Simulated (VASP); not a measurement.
# GaBiN2: energy above the lowest point against volume scale, fitted and tested on a withheld row

System: GaBiN2, 1 Bi, 1 Ga and 2 N in the cell, space group P3m1. It takes the structure of a Materials Project entry for InGaN2 (space group 156 there), with some of its atoms replaced by other elements, volume scaled by an estimate. From the study “GaBiN2 with BLYP + D3(BJ): from relaxation to properties”.

Method: BLYP with D3(BJ); plane waves and PAW (Bi_d, Ga_d, N); invented cell (VASP 6.6.1). Settings shared by all rows: PAW datasets (Bi_d, Ga_d, N), PAW release PBE 64, 9×9×4 k-mesh, ENCUT 520 eV, ISMEAR 0, SIGMA 0.05 eV. The other levels ran on the cell relaxed with BLYP + D3(BJ), and without spin-orbit coupling unless named. Spin-orbit coupling is left out, and with elements this heavy it would split and shift bands near the edges, and it can change the kind of a small gap. The k-sampling is coarse for a metal, so the Fermi level, pressures and the shape of the cell carry errors. All values are for a static lattice at zero temperature.

Computed values, one withheld:

| volume scale | energy above the lowest point (meV/atom) |
| --- | --- |
| 0.94 | 23.79 |
| 0.96 | 10.32 |
| 0.98 | ? |
| 1 | 0.00 |
| 1.02 | 2.01 |
| 1.04 | 8.16 |
| 1.06 | 18.01 |

Fit the rows given and predict the energy above the lowest point at volume scale = 0.98.

**Law.** Energy against volume follows the Birch–Murnaghan form, which is a polynomial in the Eulerian strain: third order, a cubic in t = (V/1)^(−2/3) − 1. In symbols, E = c0 + c1 t + c2 t² + c3 t³, with energy above the lowest point in meV/atom.

**Fit.** Least squares on 6 rows gives c0 = -0.0024183, c1 = 15.3382, c2 = 12924.8 and c3 = 2999.94.

| volume scale | t | computed | fit | computed − fit |
| --- | --- | --- | --- | --- |
| 0.94 | 0.042113 | 23.79 | 23.790 | 0.000 |
| 0.96 | 0.027588 | 10.32 | 10.321 | -0.001 |
| 1 | 0 | 0.00 | -0.002 | 0.002 |
| 1.02 | -0.013115 | 2.01 | 2.013 | -0.003 |
| 1.04 | -0.025808 | 8.16 | 8.159 | 0.001 |
| 1.06 | -0.038101 | 18.01 | 18.010 | 0.000 |

The slope vanishes at t = -5.93e-4, so the minimum lies at V = 1 × (1 + t)^(−3/2) = 1.001.

Shape and fractional positions are held, so this modulus can lie above that of a cell free to relax.

**Prediction.** At volume scale = 0.98, t = 0.01356, so the law predicts 2.589 meV/atom. The computed value is 2.60 meV/atom, 0.011 above the prediction. The row lies between fitted rows, so this is an interpolation. The miss is 6.5 times the rms residual of the fit, 0.002.

Wall times in the study that this comes from, which may hold more runs than are used here (VASP, SCF, BLYP+D3(BJ), GaBiN2, 4 atoms, k-mesh 9×9×4, cutoff 520 eV): 7 runs, 55 to 66 s each, on 2 MPI ranks of AMD EPYC 7R43 (Zen 3), shared host.

[Hosts, paths, dates, database ids (printed as entryN), source tags and the programs' standing remarks are cut or masked in the printed files.]

[A measured line is paired with the nearest computed mode of its activity, which favours agreement.]

[In band tables of VASP the shares of atoms and orbitals are scaled to a sum of 1 inside the atoms' spheres.]
